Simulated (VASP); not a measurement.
## Band edges against the vacuum: H-terminated Si(111)

Where do the bulk band edges lie against the vacuum outside H-terminated Si(111)?

Calculated with VASP 6.6.1; PBE; plane waves and PAW (Si), in the first sound run; inputs show where later runs differ.

Experimental background.

“Enhanced near-infrared absorber: two-step fabricated structured black silicon and its device application” (2018, pmc:6179974) reports for Si, diamond cubic, by absorptance spectroscopy with Tauc analysis (unstructured n-type silicon wafer, reference for black silicon, 300 K): band gap (indirect optical gap from Tauc plot of Kubelka-Munk function) 1.12 eV [Extrapolated Tauc tangent of Kubelka-Munk function at room temperature; phonon-assisted …].

## 1. Set-up

Symmetry: Fd-3m, No. 227, cubic system. The conventional cell has a = 5.430 Å, b = 5.430 Å, c = 5.430 Å, α = 90.00°, β = 90.00°, γ = 90.00°. Nearest to Si lie 4 Si at 2.35 Å.

Coordinates:

```xyz
2
Lattice="0.0000 2.7150 2.7150 2.7150 0.0000 2.7150 2.7150 2.7150 0.0000" Properties=species:S:1:pos:R:3 pbc="T T T"
Si    0.0000    0.0000    0.0000
Si    1.3575    1.3575    1.3575
```

## 2. Relaxing the bulk crystal

The later steps need the crystal at this functional's own lattice; a raised cutoff keeps the stress reliable while the cell changes.

Contents of INCAR:

```
SYSTEM = Si
PREC = Accurate
ENCUT = 350
EDIFF = 1E-06
NELM = 120
ISMEAR = 0
SIGMA = 0.03
LREAL = .FALSE.
ALGO = Normal
GGA = PE
NBANDS = 10
LORBIT = 11
LWAVE = .FALSE.
LCHARG = .FALSE.
KPAR = 4
IBRION = 2
NSW = 40
ISIF = 3
EDIFFG = -0.02
POTIM = 0.4
```

Contents of POSCAR:

```
Si
1.0
    0.0000000000      2.7150000000      2.7150000000
    2.7150000000      0.0000000000      2.7150000000
    2.7150000000      2.7150000000      0.0000000000
Si
2
Direct
    0.0000000000      0.0000000000      0.0000000000
    0.2500000000      0.2500000000      0.2500000000
```

Contents of KPOINTS:

```
Automatic mesh
0
Gamma
6 6 6
0 0 0
```

The projector-augmented-wave data sets are Si (PBE family, release 64).

Command:

```console
$ mpirun -np 4 vasp_std
```

What it wrote:

```text
[banner, memory and clock lines left out]
running    4 mpi-ranks, on    1 nodes
 distrk:  each k-point on    1 cores,    4 groups
 distr:  one band on    1 cores,    1 groups

 POSCAR found type information on POSCAR Si
 POSCAR found :  1 types and       2 ions
 LDA part: xc-table for (Slater+PW92), standard interpolation
 POSCAR, INCAR and KPOINTS ok, starting setup
 FFT: planning ... GRIDC
 FFT: planning ... GRID_SOFT
 FFT: planning ... GRID
 WAVECAR not read
 entering main loop
       N       E                     dE             d eps       ncg     rms          rms(c)
DAV:   1     0.281294335346E+01    0.28129E+01   -0.25663E+03   320   0.441E+02
DAV:   2    -0.105494209677E+02   -0.13362E+02   -0.12214E+02   444   0.698E+01
DAV:   3    -0.109990186862E+02   -0.44960E+00   -0.44837E+00   404   0.112E+01
DAV:   4    -0.110029602080E+02   -0.39415E-02   -0.39409E-02   412   0.123E+00
DAV:   5    -0.110029775017E+02   -0.17294E-04   -0.17293E-04   402   0.748E-02    0.492E+00
DAV:   6    -0.108753570669E+02    0.12762E+00   -0.76370E-02   354   0.121E+00    0.301E+00
DAV:   7    -0.108171942994E+02    0.58163E-01   -0.14569E-01   364   0.180E+00    0.188E-01
DAV:   8    -0.108184341657E+02   -0.12399E-02   -0.50163E-03   352   0.415E-01    0.824E-02
DAV:   9    -0.108186445652E+02   -0.21040E-03   -0.20580E-04   408   0.916E-02    0.587E-02
DAV:  10    -0.108186679977E+02   -0.23433E-04   -0.20581E-05   366   0.277E-02    0.464E-03
DAV:  11    -0.108186688096E+02   -0.81185E-06   -0.19429E-06   380   0.778E-03
   1 F= -.10818669E+02 E0= -.10818669E+02  d E =-.108187E+02
 curvature:   0.00 expect dE= 0.000E+00 dE for cont linesearch  0.000E+00
 trial: gam= 0.00000 g(F)=  0.372E-46 g(S)=  0.146E-01 ort = 0.000E+00 (trialstep = 0.100E+01)
 search vector abs. value=  0.146E-01
 bond charge predicted
       N       E                     dE             d eps       ncg     rms          rms(c)
DAV:   1    -0.108278676103E+02   -0.91996E-02   -0.17069E-01   338   0.190E+00    0.387E-01
DAV:   2    -0.108249025550E+02    0.29651E-02   -0.29463E-03   340   0.301E-01    0.243E-01
DAV:   3    -0.108233070419E+02    0.15955E-02   -0.30208E-03   340   0.233E-01    0.768E-02
DAV:   4    -0.108233086139E+02   -0.15719E-05   -0.50335E-05   362   0.485E-02    0.668E-02
DAV:   5    -0.108233009311E+02    0.76828E-05   -0.92248E-06   346   0.176E-02    0.158E-02
DAV:   6    -0.108233011078E+02   -0.17676E-06   -0.13458E-07   188   0.268E-03
   2 F= -.10823301E+02 E0= -.10823301E+02  d E =-.463230E-02
 trial-energy change:   -0.004632  1 .order   -0.004820   -0.014626    0.004986
 step:   0.7346(harm=  0.7458)  dis= 0.00000  next Energy=   -10.823966 (dE=-0.530E-02)
 bond charge predicted
       N       E                     dE             d eps       ncg     rms          rms(c)
DAV:   1    -0.108242744299E+02   -0.97350E-03   -0.12195E-02   336   0.511E-01    0.104E-01
DAV:   2    -0.108240678051E+02    0.20662E-03   -0.21042E-04   340   0.802E-02    0.647E-02
DAV:   3    -0.108239607834E+02    0.10702E-03   -0.21395E-04   334   0.621E-02    0.211E-02
DAV:   4    -0.108239614904E+02   -0.70707E-06   -0.35575E-06   338   0.130E-02
   3 F= -.10823961E+02 E0= -.10823961E+02  d E =-.529268E-02
 curvature:  -0.37 expect dE=-0.569E-07 dE for cont linesearch -0.569E-07
 trial: gam=-0.00322 g(F)=  0.753E-46 g(S)=  0.153E-06 ort = 0.473E-04 (trialstep = 0.947E+00)
 search vector abs. value=  0.102E-09
 reached required accuracy - stopping structural energy minimisation
```

Wall time 2 s (4 MPI ranks of Intel Xeon 6975P-C (Granite Rapids), shared host); peak memory 0.47 GiB.

The logs omit lines about the potential files and the build; timing stands in the text.

OUTCAR, selected parts (step 2):

```text
ion  position               nearest neighbor table
   1  0.000  0.000  0.000-   2 2.35   2 2.35   2 2.35   2 2.35
   2  0.250  0.250  0.250-   1 2.35   1 2.35   1 2.35   1 2.35

  LATTYP: Found a face centered cubic cell.
 ALAT       =     5.4300000000

 Subroutine GETGRP returns: Found 48 space group operations
 (whereof 24 operations were pure point group operations)

The static configuration has the point symmetry T_d .
 The point group associated with its full space group is O_h .

 Found     16 irreducible k-points:

   k-points           NKPTS =     16   k-points in BZ     NKDIM =     16   number of bands    NBANDS=     10

   dimension x,y,z NGX =    24 NGY =   24 NGZ =   24
   dimension x,y,z NGXF=    48 NGYF=   48 NGZF=   48

   ENCUT  =  350.0 eV  25.72 Ry    5.07 a.u.   5.86  5.86  5.86*2*pi/ulx,y,z

   NELECT =       8.0000    total number of electrons

 k-points in reciprocal lattice and weights: Automatic mesh
   0.00000000  0.00000000  0.00000000       0.005
   0.16666667  0.00000000  0.00000000       0.037
   0.33333333  0.00000000  0.00000000       0.037
   0.50000000  0.00000000  0.00000000       0.019
   0.16666667  0.16666667  0.00000000       0.028
   0.33333333  0.16666667  0.00000000       0.111
   0.50000000  0.16666667  0.00000000       0.111
  -0.33333333  0.16666667  0.00000000       0.111
  -0.16666667  0.16666667  0.00000000       0.056
[...]
-0.33333333  0.33333333  0.16666667       0.111
  -0.33333333  0.50000000  0.16666667       0.056

 average (electrostatic) potential at core
       1 -83.4692       2 -83.4692

 E-fermi :   5.8092

 k-point     1 :       0.0000    0.0000    0.0000
  band No.  band energies     occupation
      1      -6.1921      2.00000
      2       5.6251      2.00000
      3       5.6251      2.00000
      4       5.6251      2.00000
      5       8.1791      0.00000
      6       8.1791      0.00000
      7       8.1791      0.00000
      8       8.7589      0.00000
      9      13.3339      0.00000
    ...

 k-point     2 :       0.1667    0.0000    0.0000
  band No.  band energies     occupation
      1      -5.8374      2.00000
      2       3.2608      2.00000
      3       5.1838      2.00000
      4       5.1838      2.00000
      5       7.9099      0.00000
      6       8.8159      0.00000
      7       8.8159      0.00000
      8      10.9040      0.00000
      9      12.7126      0.00000
    ...

 k-point     3 :       0.3333    0.0000    0.0000
  band No.  band energies     occupation
      1      -4.8418      2.00000
      2       0.3535      2.00000
      3       4.6414      2.00000
      4       4.6414      2.00000
      5       7.3169      0.00000
      6       9.1270      0.00000
      7       9.1270      0.00000
      8      13.4083      0.00000
      9      13.5812      0.00000
    ...

  Total        0.0016253      0.0016253      0.0016253      0.0000000      0.0000000     -0.0000000
  in kB        0.0636894      0.0636894      0.0636894      0.0000000      0.0000000     -0.0000000
  external PRESSURE =       0.0636894 kB  Pullay stress =       0.0000000 kB

  energy-cutoff  :      350.00
  volume of cell :       40.89
      direct lattice vectors                 reciprocal lattice vectors
    -0.000000000  2.734344326  2.734344326    -0.182859194  0.182859194  0.182859194
     2.734344326 -0.000000000  2.734344326     0.182859194 -0.182859194  0.182859194
     2.734344326  2.734344326  0.000000000     0.182859194  0.182859194 -0.182859194

 POSITION                                       TOTAL-FORCE (eV/Angst)
 -----------------------------------------------------------------------------------
      0.00000      0.00000      0.00000         0.000000      0.000000      0.000000
      1.36717      1.36717      1.36717        -0.000000     -0.000000     -0.000000
 -----------------------------------------------------------------------------------
    total drift:                               -0.000000     -0.000000      0.000000

  FREE ENERGIE OF THE ION-ELECTRON SYSTEM (eV)
  ---------------------------------------------------
  free  energy   TOTEN  =       -10.8239614904 eV

  energy  without entropy=      -10.8239614904  energy(sigma->0) =      -10.82396149

 reached required accuracy - stopping structural energy minimisation

 total charge
# of ion       s       p       d       tot
------------------------------------------
    1        0.748   0.933   0.000   1.681
    2        0.748   0.933   0.000   1.681
--------------------------------------------------
tot          1.497   1.865   0.000   3.362

[... 3 further parts left out ...]
```

The run keeps the 48 symmetry operations of its start, so it cannot find a distortion of lower symmetry.

Step by step:

```
step  energy less that of the first step (eV)  largest force (eV/Å)  pressure (GPa)  volume (Å³)
   1                                   0.0000                0.0000            2.01        40.03
   2                                  -0.0046                0.0000           -0.67        41.20
   3                                  -0.0053                0.0000            0.01        40.89
```

```
conventional cell, symmetrised  before  after  change
                         a (Å)   5.430  5.469  +0.7 %
                         b (Å)   5.430  5.469  +0.7 %
                         c (Å)   5.430  5.469  +0.7 %
              volume (Å³/atom)   20.01  20.44  +2.2 %
```

The relaxed structure:

```cif
data_structure
_symmetry_space_group_name_H-M 'P 1'
_symmetry_Int_Tables_number 1
_cell_length_a 3.8669
_cell_length_b 3.8669
_cell_length_c 3.8669
_cell_angle_alpha 60.000
_cell_angle_beta 60.000
_cell_angle_gamma 60.000
_cell_volume 40.89
loop_
_atom_site_label
_atom_site_type_symbol
_atom_site_fract_x
_atom_site_fract_y
_atom_site_fract_z
_atom_site_occupancy
Si1 Si 0.00000 0.00000 0.00000 1
Si2 Si 0.25000 0.25000 0.25000 1
```

This step gave:

| Property | Result |
| --- | --- |
| electronic cycles | 21 |
| electrons | 8 |
| free energy (TOTEN) | -10.82 eV |
| Fermi energy | 5.809 eV |

The run ended after 3 ionic steps, 0.005 eV below its first step, once forces and stress met EDIFFG = -0.02.

## 3. Band edges of the bulk

A static bulk run at the slab's cutoff gives the band edges and the core potentials that tie them to the slab.

Contents of INCAR:

```
SYSTEM = Si
PREC = Normal
ENCUT = 320
EDIFF = 1E-06
NELM = 120
ISMEAR = 0
SIGMA = 0.03
LREAL = .FALSE.
ALGO = Normal
GGA = PE
NBANDS = 10
LORBIT = 11
LWAVE = .FALSE.
LCHARG = .FALSE.
KPAR = 4
```

Contents of POSCAR:

```
Si
1.0
    0.0000000000      2.7343443264      2.7343443264
    2.7343443264      0.0000000000      2.7343443264
    2.7343443264      2.7343443264      0.0000000000
Si
2
Direct
    0.0000000000      0.0000000000      0.0000000000
    0.2500000000      0.2500000000      0.2500000000
```

Contents of KPOINTS:

```
Automatic mesh
0
Gamma
14 14 14
0 0 0
```

Command:

```console
$ mpirun -np 4 vasp_std
```

What it wrote:

```text
[... set-up lines as in an earlier step ...]
 entering main loop
       N       E                     dE             d eps       ncg     rms          rms(c)
DAV:   1     0.204082740280E+01    0.20408E+01   -0.24607E+03  2088   0.419E+02
DAV:   2    -0.106834070922E+02   -0.12724E+02   -0.12328E+02  2944   0.687E+01
DAV:   3    -0.110114748162E+02   -0.32807E+00   -0.32755E+00  2566   0.100E+01
DAV:   4    -0.110137772865E+02   -0.23025E-02   -0.23023E-02  2606   0.108E+00
DAV:   5    -0.110137959581E+02   -0.18672E-04   -0.18671E-04  2598   0.817E-02    0.482E+00
DAV:   6    -0.108980870170E+02    0.11571E+00   -0.68568E-02  2314   0.114E+00    0.294E+00
DAV:   7    -0.108445061982E+02    0.53581E-01   -0.13287E-01  2368   0.171E+00    0.171E-01
DAV:   8    -0.108456865830E+02   -0.11804E-02   -0.48134E-03  2318   0.402E-01    0.798E-02
DAV:   9    -0.108458899261E+02   -0.20334E-03   -0.19814E-04  2656   0.889E-02    0.566E-02
DAV:  10    -0.108459132954E+02   -0.23369E-04   -0.21545E-05  2374   0.281E-02    0.490E-03
DAV:  11    -0.108459139173E+02   -0.62193E-06   -0.15919E-06  2580   0.710E-03
   1 F= -.10845914E+02 E0= -.10845914E+02  d E =-.965927E-13
```

Wall time 1.8 s (4 MPI ranks); peak memory 0.45 GiB.

From OUTCAR (step 3):

```text
  LATTYP: Found a face centered cubic cell.
 ALAT       =     5.4686886528

 Found    104 irreducible k-points:

   k-points           NKPTS =    104   k-points in BZ     NKDIM =    104   number of bands    NBANDS=     10

   dimension x,y,z NGX =    18 NGY =   18 NGZ =   18
   dimension x,y,z NGXF=    36 NGYF=   36 NGZF=   36

   ENCUT  =  320.0 eV  23.52 Ry    4.85 a.u.   5.64  5.64  5.64*2*pi/ulx,y,z

   NELECT =       8.0000    total number of electrons

 E-fermi :   5.7481

 k-point     1 :       0.0000    0.0000    0.0000
  band No.  band energies     occupation
      1      -6.1990      2.00000
      2       5.6171      2.00000
      3       5.6171      2.00000
      4       5.6171      2.00000
      5       8.1761      0.00000
      6       8.1761      0.00000
      7       8.1761      0.00000
      8       8.7497      0.00000
      9      13.3425      0.00000
    ...

 k-point     2 :       0.0714    0.0000    0.0000
  band No.  band energies     occupation
      1      -6.1333      2.00000
      2       4.9510      2.00000
      3       5.5113      2.00000
      4       5.5113      2.00000
      5       8.2048      0.00000
      6       8.3318      0.00000
      7       8.3319      0.00000
      8       9.2769      0.00000
      9      13.1370      0.00000
    ...

  Total       -0.0203462     -0.0203462     -0.0203462      0.0000000      0.0000000     -0.0000000
  in kB       -0.7972663     -0.7972663     -0.7972663      0.0000000      0.0000000     -0.0000000
  external PRESSURE =      -0.7972663 kB  Pullay stress =       0.0000000 kB

  energy-cutoff  :      320.00
  volume of cell :       40.89
      direct lattice vectors                 reciprocal lattice vectors
     0.000000000  2.734344326  2.734344326    -0.182859194  0.182859194  0.182859194
     2.734344326  0.000000000  2.734344326     0.182859194 -0.182859194  0.182859194
     2.734344326  2.734344326  0.000000000     0.182859194  0.182859194 -0.182859194

 POSITION                                       TOTAL-FORCE (eV/Angst)
 -----------------------------------------------------------------------------------
      0.00000      0.00000      0.00000        -0.000000      0.000000      0.000000
      1.36717      1.36717      1.36717         0.000000     -0.000000     -0.000000
 -----------------------------------------------------------------------------------
    total drift:                               -0.000000     -0.000000     -0.000000

  FREE ENERGIE OF THE ION-ELECTRON SYSTEM (eV)
  ---------------------------------------------------
  free  energy   TOTEN  =       -10.8459139173 eV

  energy  without entropy=      -10.8459139173  energy(sigma->0) =      -10.84591392

 total charge
# of ion       s       p       d       tot
------------------------------------------
    1        0.751   0.930   0.000   1.682
    2        0.751   0.930   0.000   1.682
--------------------------------------------------
tot          1.503   1.861   0.000   3.364

[... 2 parts as in an earlier step ...]

[... 7 further parts left out ...]
```

The gap is read on the k-mesh alone, so it is an upper bound where the band edges lie off the mesh.

Numbers from this step:

- electronic cycles: 11
- free energy (TOTEN): -10.85 eV
- Fermi energy: 5.748 eV
- metallic: no
- gap on the k-mesh: 0.6138 eV
- least direct gap on the k-mesh: 2.559 eV

[end of part 1 of 3]

[Lines on the potential files, build, host, timing and source positions are cut from VASP's logs without a mark.]

[Logs are printed without paths, hosts, clocks, repeated set-up lines and the standing remarks that a program may print on its own settings, such as how far it seeks lower states.]

[Hosts, paths, dates, database ids (printed as entryN), source tags and the programs' standing remarks are cut or masked in the printed files.]

[Runs that stopped without an error message from VASP are left out.]

[In band tables of VASP the shares of atoms and orbitals are scaled to a sum of 1 inside the atoms' spheres.]
